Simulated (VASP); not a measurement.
# Na16HF15 (a cell with a defect) in VASP: a series of runs

Na16HF15 (a cell with a defect) is run at these levels: HSE06; tasks: single point.

Everything below comes from runs of VASP 6.6.1. Logs are shortened: lines on timing, memory, paths and dates and some standing lists are left out, and cuts for length are marked.

### 1 The cell of the first run

The cell holds a defect, 32 atoms: a = 8.142 Å, b = 8.142 Å, c = 8.142 Å, α = 109.47°, β = 109.47°, γ = 109.47°.

### 2 Single point, HSE06

The input, POSCAR:

```
Na16HF15
1.0
   -4.7010696700      4.7010696700      4.7010696700
    4.7010696700     -4.7010696700      4.7010696700
    4.7010696700      4.7010696700     -4.7010696700
Na F H
16 15 1
Direct
    0.0000000000      0.0000000000      0.0000000000
    0.0000000000      0.2500000000      0.7500000000
    0.0000000000      0.5000000000      0.5000000000
    0.0000000000      0.7500000000      0.2500000000
    0.2500000000      0.0000000000      0.7500000000
    0.2468948890      0.2468948890      0.5000000000
    0.2466157310      0.4997238160      0.2468978620
    0.2500000000      0.7500000000      0.0000000000
    0.5000000000      0.0000000000      0.5000000000
    0.5000000000      0.2468948890      0.2468948890
    0.5000000000      0.5000000000      0.0000000000
    0.5000000000      0.7531051110      0.7531051110
    0.7500000000      0.0000000000      0.2500000000
    0.7500000000      0.2500000000      0.0000000000
    0.7531051110      0.5000000000      0.7531051110
    0.7531051110      0.7531051110      0.5000000000
    0.0000000000      0.0000000000      0.5000000000
   -0.0008566030      0.2495716990      0.2495716990
    0.0000000000      0.5000000000      0.0000000000
    0.0008566030      0.7504283010      0.7504283010
    0.2495716990     -0.0008566030      0.2495716990
    0.2495716990      0.2495716990     -0.0008566030
    0.2495716990      0.5000000000      0.7504283010
    0.2495716990      0.7504283010      0.5000000000
    0.5000000000      0.0000000000      0.0000000000
    0.5000000000      0.2495716990      0.7504283010
    0.5000000000      0.7504283010      0.2495716990
    0.7504283010      0.0008566030      0.7504283010
    0.7504283010      0.2495716990      0.5000000000
    0.7504283010      0.5000000000      0.2495716990
    0.7504283010      0.7504283010      0.0008566030
    0.5485711120      0.5480537150      0.4994826030
```

The input, INCAR.step1:

```
SYSTEM = Na16HF15
PREC     = Accurate       ! precision mode
ENCUT    = 520            ! plane-wave cutoff, eV
EDIFF    = 1E-5           ! SCF threshold, eV
ISMEAR   = -1             ! smearing method
SIGMA    = 0.01           ! smearing width, eV
LREAL    = Auto         
LASPH    = .True.         ! aspherical terms in the spheres
NELM     = 100            ! most SCF steps
ALGO     = Normal         ! electronic algorithm
ISIF     = 2              ! what is computed and relaxed
LWAVE    = .True.         ! write WAVECAR
LCHARG   = .False.        ! write CHGCAR
GGA      = PE             ! functional
NBANDS   = 131            ! bands
LUSENCCL = .False.
```

The input, INCAR.step2:

```
SYSTEM = Na16HF15
PREC     = Accurate       ! precision mode
ENCUT    = 520            ! plane-wave cutoff, eV
EDIFF    = 1E-6           ! SCF threshold, eV
ISMEAR   = -1             ! smearing method
SIGMA    = 0.01           ! smearing width, eV
LREAL    = Auto         
LASPH    = .True.         ! aspherical terms in the spheres
NELM     = 100            ! most SCF steps
ALGO     = Normal         ! electronic algorithm
ISIF     = 2              ! what is computed and relaxed
LWAVE    = .False.        ! write WAVECAR
LCHARG   = .False.        ! write CHGCAR
GGA      = PE             ! functional
LHFCALC  = .True.         ! exact exchange
HFSCREEN = 0.2079         ! screening, 1/A
PRECFOCK = Fast         
ISTART   = 1            
NBANDS   = 131            ! bands
LUSENCCL = .False.
```

The input, KPOINTS:

```
Automatic mesh
0
Gamma
  1 1 1
  0 0 0
```

Potentials or basis: VASP PAW PBE potentials, release 64 (Na_pv, F, H).

Run with:

```
> cat potpaw_PBE.64/Na_pv/POTCAR potpaw_PBE.64/F/POTCAR potpaw_PBE.64/H/POTCAR > POTCAR
> cp INCAR.step1 INCAR
> mpirun -np 1 vasp_gam > vasp.out
> cp INCAR.step2 INCAR
> mpirun -np 1 vasp_gam > vasp.out
```

OUTCAR:

```text
SYSTEM = Na16HF15
   PREC = Accurate
   ENCUT = 520
   EDIFF = 1E-6
   ISMEAR = -1
   LREAL = Auto
   LASPH = .True.
   NELM = 100
   ISIF = 2
   GGA = PE
   LHFCALC = .True.
   HFSCREEN = 0.2079
   PRECFOCK = Fast
   ISTART = 1

 ion  position               nearest neighbor table
   1  0.000  0.000  0.000-
   2  0.000  0.250  0.750-  22 2.35  28 2.35  23 2.35  29 2.35
   3  0.000  0.500  0.500-
   4  0.000  0.750  0.250-  21 2.35  31 2.35  30 2.35  24 2.35
   5  0.250  0.000  0.750-  20 2.35  22 2.35  24 2.35  26 2.35
   6  0.247  0.247  0.500-  17 2.32
   7  0.247  0.500  0.247-  19 2.32
   8  0.250  0.750  0.000-  20 2.35  21 2.35  23 2.35  27 2.35
   9  0.500  0.000  0.500-
  10  0.500  0.247  0.247-  25 2.32
  11  0.500  0.500  0.000-
  12  0.500  0.753  0.753-  25 2.32
  13  0.750  0.000  0.250-  18 2.35  31 2.35  29 2.35  27 2.35
  14  0.750  0.250  0.000-  18 2.35  28 2.35  26 2.35  30 2.35
  15  0.753  0.500  0.753-  19 2.32
  16  0.753  0.753  0.500-  17 2.32
  17  0.000  0.000  0.500-   6 2.32  16 2.32
  18  0.999  0.250  0.250-  13 2.35  14 2.35
  19  0.000  0.500  0.000-  15 2.32   7 2.32
  20  0.001  0.750  0.750-   5 2.35   8 2.35
  21  0.250  0.999  0.250-   4 2.35   8 2.35
  22  0.250  0.250  0.999-   2 2.35   5 2.35
  23  0.250  0.500  0.750-   2 2.35   8 2.35
  24  0.250  0.750  0.500-   4 2.35   5 2.35
  25  0.500  0.000  0.000-  10 2.32  12 2.32
  26  0.500  0.250  0.750-   5 2.35  14 2.35
  27  0.500  0.750  0.250-   8 2.35  13 2.35
  28  0.750  0.001  0.750-   2 2.35  14 2.35
  29  0.750  0.250  0.500-   2 2.35  13 2.35
  30  0.750  0.500  0.250-   4 2.35  14 2.35
  31  0.750  0.750  0.001-   4 2.35  13 2.35
  32  0.549  0.548  0.499-

  LATTYP: Found a body centered cubic cell.
 ALAT       =     9.4021393400

  Lattice vectors:

 A1 = (  -4.7010696700,   4.7010696700,   4.7010696700)
 A2 = (   4.7010696700,  -4.7010696700,   4.7010696700)
 A3 = (   4.7010696700,   4.7010696700,  -4.7010696700)

Analysis of symmetry for initial positions (statically):
=====================================================================
 Subroutine PRICEL returns:
 Original cell was already a primitive cell.

 Routine SETGRP: Setting up the symmetry group for a
 body centered cubic supercell.

 Subroutine GETGRP returns: Found  1 space group operations
 (whereof  1 operations were pure point group operations)
 out of a pool of 48 trial point group operations.
[... 161 lines left out ...]
   PSTRESS=    0.0 pullay stress
   NELECT =     218.0000    total number of electrons
   NUPDOWN=      -1.0000    fix difference up-down
   EMIN   =  10.00;   EMAX   =-10.00  energy-range for DOS
   EFERMI =   0.00;   METHOD = LEGACY
   ISMEAR =    -1;   SIGMA  =   0.01  broadening in eV -4-tet -1-fermi 0-gaus
   EFERMI_NEDOS =   21; number of points for ismear=-14 and -15
   IALGO  =     38    algorithm
   IMIX   =      1    mixing-type and parameters
     AMIX     =   0.40;   BMIX     =  1.00
     AMIX_MAG =   1.60;   BMIX_MAG =  1.00
  volume/ion in A,a.u.               =      12.99        87.64
  Fermi-wavevector in a.u.,A,eV,Ry     =   1.320313  2.495030 23.718044  1.743227
  Thomas-Fermi vector in A             =   2.450148
   LORBIT       =      0    0 simple, 1 ext, 2 COOP (PROOUT), +10 PAW based schemes
   GGA     = PE    functional components
   LHFCALC =     T    Hartree Fock is set to
   PRECFOCK=fast      Normal, Fast or Accurate (Low or Medium for compatibility)
   ENCUT4O =  -1.0   cutoff for four orbital integrals eV
   NKREDX  =     1    reduce k-point grid by
   NKREDY  =     1    reduce k-point grid by
   NKREDZ  =     1    reduce k-point grid by
   AEXX    =    0.2500 exact exchange contribution
   HFSCREEN=    0.2079 screening length (either q_TF or 0.3 A-1)
   HFSCREENC=   0.2079 screening length for correlation (either q_TF or 0.3 A-1)
   ENCUTFOCK=  -1.0 apply spherical cutoff to Coloumb kernel
   IVDW    =     0    specifies the selected vdW correction
   LEPSILON=     F    determine dielectric tensor
   LRPA    =     F    only Hartree local field effects (RPA)
 non-spin polarized calculation
  energy-cutoff  :      520.00
  volume of cell :      415.58
 maximum number of plane-waves:      5529
 NGX is ok and might be reduce to    64
  NGX = 32; NGY = 32; NGZ = 32

 number of electron     217.9999723 magnetization

 Free energy of the ion-electron system (eV)
  ---------------------------------------------------
  ext. energy  EPLUGINS =         0.00000000
  ---------------------------------------------------
  free energy    TOTEN  =      -160.60326000 eV

  energy without entropy =     -160.60326000  energy(sigma->0) =     -160.60326000

 E-fermi :  -0.9748     XC(G=0):  -7.3083

 val. band max:       -1.2888582218   @ k =   0.0000   0.0000   0.0000
 cond. band min:       4.5777715917   @ k =   0.0000   0.0000   0.0000
 fundamental gap:      5.8666298135
 Fermi energy:        -0.9748425650

 k-point     1 :       0.0000    0.0000    0.0000
  band No.  band energies     occupation
      1     -25.2839      2.00000
      2     -25.2828      2.00000
      3     -25.2304      2.00000
      4     -25.2025      2.00000
      5     -25.1634      2.00000
      6     -25.1579      2.00000
[... 113 lines left out ...]
    120       8.3139      0.00000
    121       8.3143      0.00000
 [bands above 121 left out]

------------------------ aborting loop because EDIFF is reached ----------------------------------------

  FORCE on cell =-STRESS in cart. coord.  units (eV):
  Direction    XX          YY          ZZ          XY          YZ          ZX
  --------------------------------------------------------------------------------------
  -------------------------------------------------------------------------------------
  Total       -4.7245132     -4.7217622     -3.5168723     -0.0016061     -0.0138189      0.0036029
  in kB      -18.2145144    -18.2039081    -13.5586711     -0.0061921     -0.0532762      0.0138905
  external PRESSURE =     -16.6590312 kB  Pullay stress =       0.0000000 kB

 VOLUME and BASIS-vectors are now :
 -----------------------------------------------------------------------------
  energy-cutoff  :      520.00
  volume of cell :      415.58
      direct lattice vectors                 reciprocal lattice vectors
    -4.701069670  4.701069670  4.701069670     0.000000000  0.106358773  0.106358773
     4.701069670 -4.701069670  4.701069670     0.106358773  0.000000000  0.106358773
     4.701069670  4.701069670 -4.701069670     0.106358773  0.106358773  0.000000000

 POSITION                                       TOTAL-FORCE (eV/Angst)
 -----------------------------------------------------------------------------------
      0.00000      0.00000      0.00000        -0.068363     -0.066701     -0.021599
      4.70107      2.35053     -2.35053        -0.002727      0.000006     -0.041680
      4.70107      0.00000      0.00000         0.068872     -0.068227     -0.023098
      4.70107     -2.35053      2.35053         0.002732     -0.000021     -0.041922
      2.35053      4.70107     -2.35053         0.000462     -0.002726     -0.042030
      2.35053      2.35053     -0.02919        -0.001103      0.001087     -0.072332
[... 24 lines left out ...]
      0.00403      0.00403      7.05160        -0.001933     -0.002549     -0.025623
      2.34567      2.35053      2.80721         0.008312      0.000012     -1.381838
 -----------------------------------------------------------------------------------
    total drift:                                0.000066      0.000007     -0.000423

  FREE ENERGIE OF THE ION-ELECTRON SYSTEM (eV)
  ---------------------------------------------------
  free  energy   TOTEN  =      -160.6032599977 eV

  energy  without entropy=     -160.6032599977  energy(sigma->0) =     -160.60326000
```

Wall time 2 min (1 × NVIDIA H100 80GB with 1 thread of Intel Xeon Platinum 8481C at 2.70GHz (Sapphire Rapids), shared host); peak memory 1.4 GiB.

What came out:

| Item | Value |
| --- | --- |
| Free energy | -160.6033 eV |
| Pressure | -1.7 GPa |
| Largest force | 1.382 eV/Å |
| Band gap on the k mesh | 5.87 eV |

Forces in eV/Å, atoms in the order of the input:
```
Na  -0.068 -0.067 -0.022
Na  -0.003  0.000 -0.042
Na   0.069 -0.068 -0.023
Na   0.003  0.000 -0.042
Na   0.000 -0.003 -0.042
Na  -0.001  0.001 -0.072
Na  -0.001  0.011  0.132
Na   0.000  0.001  0.000
Na  -0.068  0.067 -0.022
Na   0.011  0.000  0.123
Na   0.069  0.068 -0.023
Na  -0.012  0.000  0.123
Na   0.000  0.003 -0.043
Na   0.001 -0.001  0.000
Na  -0.001 -0.011  0.123
Na   0.000 -0.001  0.645
F    0.000  0.000  0.099
F    0.000  0.108  0.060
F    0.000  0.000  0.000
F    0.001  0.151  0.083
F    0.108 -0.001  0.060
F    0.000  0.000 -0.027
F   -0.109 -0.001  0.062
F   -0.002  0.003 -0.027
F   -0.001  0.000  0.001
F    0.000 -0.108  0.061
F    0.001 -0.151  0.082
F    0.150  0.001  0.081
F    0.000  0.000 -0.026
F   -0.153  0.001  0.085
F   -0.002 -0.003 -0.026
H    0.008  0.000 -1.382
```

Caveat: the k points lie up to 0.95 Å⁻¹ apart; the PAW data sets were made with another functional, which shifts forces and pressure a little.

### 3 Single point, HSE06

POSCAR, as its differences from that of step 2:

```diff
@@ -14,3 +14,3 @@
     0.2468948890      0.2468948890      0.5000000000
-    0.2466157310      0.4997238160      0.2468978620
+    0.2465142190      0.4996233850      0.2468989440
     0.2500000000      0.7500000000      0.0000000000
@@ -39,2 +39,2 @@
     0.7504283010      0.7504283010      0.0008566030
-    0.5485711120      0.5480537150      0.4994826030
+    0.5662333350      0.5655277940      0.4992944590
```

The input, INCAR.step1:

```
  PREC = Accurate
  ENCUT = 520
  EDIFF = 1E-5
  ISMEAR = -1
  SIGMA = 0.01
  LREAL = Auto
  LASPH = True
  NELM = 80
  ALGO = Normal
  ISIF = 2
  LWAVE = True
  NBANDS = 131
  GGA = PE
  LUSENCCL = False
```

The input, INCAR.step2:

```
  PREC = Accurate
  ENCUT = 520
  EDIFF = 1E-6
  ISMEAR = -1
  SIGMA = 0.01
  LREAL = Auto
  LASPH = True
  NELM = 80
  ALGO = Normal
  ISIF = 2
  LWAVE = False
  LCHARG = True
  GGA = PE
  LHFCALC = True
  HFSCREEN = 0.2079
  PRECFOCK = Fast
  LELF = True
  LVHAR = True
  NBANDS = 131
  ISTART = 1
  LUSENCCL = False
```

The input, KPOINTS:

```
regular mesh
0
Gamma
  1 1 1
```

Potentials or basis: VASP PAW PBE potentials, release 64 (Na_pv, F, H).

Run with:

```
> cat potpaw_PBE.64/Na_pv/POTCAR potpaw_PBE.64/F/POTCAR potpaw_PBE.64/H/POTCAR > POTCAR
> cp INCAR.step1 INCAR
> mpirun -np 1 vasp_gam > vasp.out
> cp INCAR.step2 INCAR
> mpirun -np 1 vasp_gam > vasp.out
```

Run time: 2.1 min. Hardware: 1 × NVIDIA H100 80GB with 1 thread of Intel Xeon Platinum 8481C at 2.70GHz (Sapphire Rapids), shared host; peak memory 1.4 GiB.

It converged, with:

```yaml
Free_energy: -160.2972 eV
Pressure: -1.5 GPa
Largest_force: 2.379 eV/Å
Band_gap_on_the_k_mesh: 5.72 eV
```

Forces in eV/Å, atoms in the order of the input:
```
Na  -0.090 -0.088 -0.028
Na  -0.005  0.000 -0.055
Na   0.091 -0.090 -0.030
Na   0.005  0.000 -0.055
Na   0.001 -0.005 -0.055
Na  -0.001  0.001 -0.137
Na  -0.002  0.014  0.178
Na   0.000  0.002  0.000
Na  -0.090  0.088 -0.028
Na   0.014  0.000  0.166
Na   0.091  0.090 -0.030
Na  -0.014  0.000  0.165
Na   0.001  0.005 -0.057
Na   0.001 -0.002  0.000
Na  -0.002 -0.014  0.165
Na   0.003 -0.001  1.424
F    0.000  0.000  0.131
F    0.000  0.141  0.081
F    0.000  0.000  0.000
F    0.001  0.205  0.109
F    0.141 -0.001  0.081
F    0.007  0.006 -0.036
F   -0.142 -0.001  0.084
F   -0.009  0.010 -0.035
F   -0.001  0.000  0.002
F    0.000 -0.141  0.082
F    0.001 -0.205  0.108
F    0.203  0.001  0.107
F    0.007 -0.006 -0.034
F   -0.208  0.001  0.112
F   -0.009 -0.010 -0.033
H    0.007  0.000 -2.379
```

Stress tensor (GPa, compression positive):
```
-1.82  0.00  0.00
 0.00 -1.82 -0.01
 0.00 -0.01 -0.88
```

Levels at points of the mesh, in eV from the valence-band top:
```
           k point  band 105  band 106  band 107  band 108  band 109  band 110  band 111  band 112  band 113  band 114
(0.00, 0.00, 0.00)     -2.97     -2.86     -2.86     -2.86      0.00      5.72      7.88      8.29      8.29      9.40
```

Caveat: the k points lie up to 0.95 Å⁻¹ apart; the PAW data sets were made with another functional, which shifts forces and pressure a little.

### 4 Single point, HSE06

POSCAR, as its differences from that of step 3:

```diff
@@ -14,3 +14,3 @@
     0.2468948890      0.2468948890      0.5000000000
-    0.2465142190      0.4996233850      0.2468989440
+    0.2464127070      0.4995229540      0.2469000250
     0.2500000000      0.7500000000      0.0000000000
@@ -39,2 +39,2 @@
     0.7504283010      0.7504283010      0.0008566030
-    0.5662333350      0.5655277940      0.4992944590
+    0.5838955580      0.5830018720      0.4991063140
```

The input, INCAR.step1:

```
PREC = Accurate ; ENCUT = 520
EDIFF = 1E-5 ; ISMEAR = -1
SIGMA = 0.01 ; LREAL = Auto
LASPH = True ; NELM = 80
ALGO = Normal ; ISIF = 2
LWAVE = True ; GGA = PE
NBANDS = 131 ; LUSENCCL = False
```

The input, INCAR.step2:

```
PREC = Accurate ; ENCUT = 520
EDIFF = 1E-6 ; ISMEAR = -1
SIGMA = 0.01 ; LREAL = Auto
LASPH = True ; NELM = 80
ALGO = Normal ; ISIF = 2
LWAVE = False ; LCHARG = True
GGA = PE ; LHFCALC = True
HFSCREEN = 0.2079 ; PRECFOCK = Fast
LELF = True ; LVHAR = True
ISTART = 1 ; NBANDS = 131
LUSENCCL = False
```

KPOINTS is that of step 3.

Run with:

```
> cat potpaw_PBE.64/Na_pv/POTCAR potpaw_PBE.64/F/POTCAR potpaw_PBE.64/H/POTCAR > POTCAR
> cp INCAR.step1 INCAR
> mpirun -np 1 vasp_gam > vasp.out
> cp INCAR.step2 INCAR
> mpirun -np 1 vasp_gam > vasp.out
```

It took 2.7 min on 1 × NVIDIA H100 80GB with 1 thread of Intel Xeon Platinum 8481C at 2.70GHz (Sapphire Rapids), shared host; peak memory 1.4 GiB.

The run converged. Its results:

```yaml
Free_energy: -159.7800 eV
Pressure: -1.2 GPa
Largest_force: 3.973 eV/Å
Band_gap_on_the_k_mesh: 5.51 eV
```

Forces in eV/Å, atoms in the order of the input:
```
Na  -0.108 -0.105 -0.034
Na  -0.006  0.000 -0.066
Na   0.109 -0.108 -0.037
Na   0.006  0.000 -0.066
Na   0.001 -0.006 -0.066
Na  -0.001  0.002 -0.199
Na  -0.003  0.014  0.219
Na   0.000  0.002  0.000
Na  -0.108  0.105 -0.034
Na   0.016  0.000  0.204
Na   0.109  0.108 -0.037
Na  -0.014  0.000  0.204
Na   0.001  0.006 -0.068
Na   0.001 -0.002  0.000
Na  -0.002 -0.015  0.204
Na   0.012 -0.002  2.819
F    0.000  0.000  0.158
F    0.000  0.168  0.098
F    0.000  0.000  0.000
F    0.001  0.256  0.135
F    0.169 -0.001  0.099
F    0.014  0.013 -0.044
F   -0.170 -0.001  0.103
F   -0.016  0.017 -0.042
F   -0.002  0.000  0.002
F    0.000 -0.168  0.101
F    0.001 -0.255  0.133
F    0.253  0.001  0.131
F    0.014 -0.013 -0.041
F   -0.260  0.001  0.139
F   -0.016 -0.017 -0.040
H    0.000  0.000 -3.973
```

Stress tensor (GPa, compression positive):
```
-1.80  0.00  0.01
 0.00 -1.80 -0.01
 0.01 -0.01 -0.14
```

Levels at points of the mesh, in eV from the valence-band top:
```tsv
k point	band 106	band 107	band 108	band 109	band 110	band 111	band 112	band 113
(0.00, 0.00, 0.00)	-3.02	-3.02	-3.02	0.00	5.51	7.55	8.12	8.12
```

Caveat: the k points lie up to 0.95 Å⁻¹ apart; the PAW data sets were made with another functional, which shifts forces and pressure a little.

### 5 Summary

| cell | gap on the mesh (eV) | pressure (GPa) | largest force (eV/Å) |
| --- | --- | --- | --- |
| as given, atomic positions A | 5.87 | -1.7 | 1.38 |
| as given, atomic positions B | 5.72 | -1.5 | 2.38 |
| as given, atomic positions C | 5.51 | -1.2 | 3.97 |

Alike in all rows: task single point; level HSE06; potentials or basis VASP PAW PBE potentials, release 64 (Na_pv, F, H); no spin polarisation; k mesh 1 × 1 × 1; cutoff (eV) 520; smearing fermi-dirac 0.01 eV.

Caveats: all runs use coarse meshes; the PAW data sets were made with another functional, which shifts forces and pressure a little.

Total energies depend on the potentials used, so only differences within one code and one set of settings carry meaning.
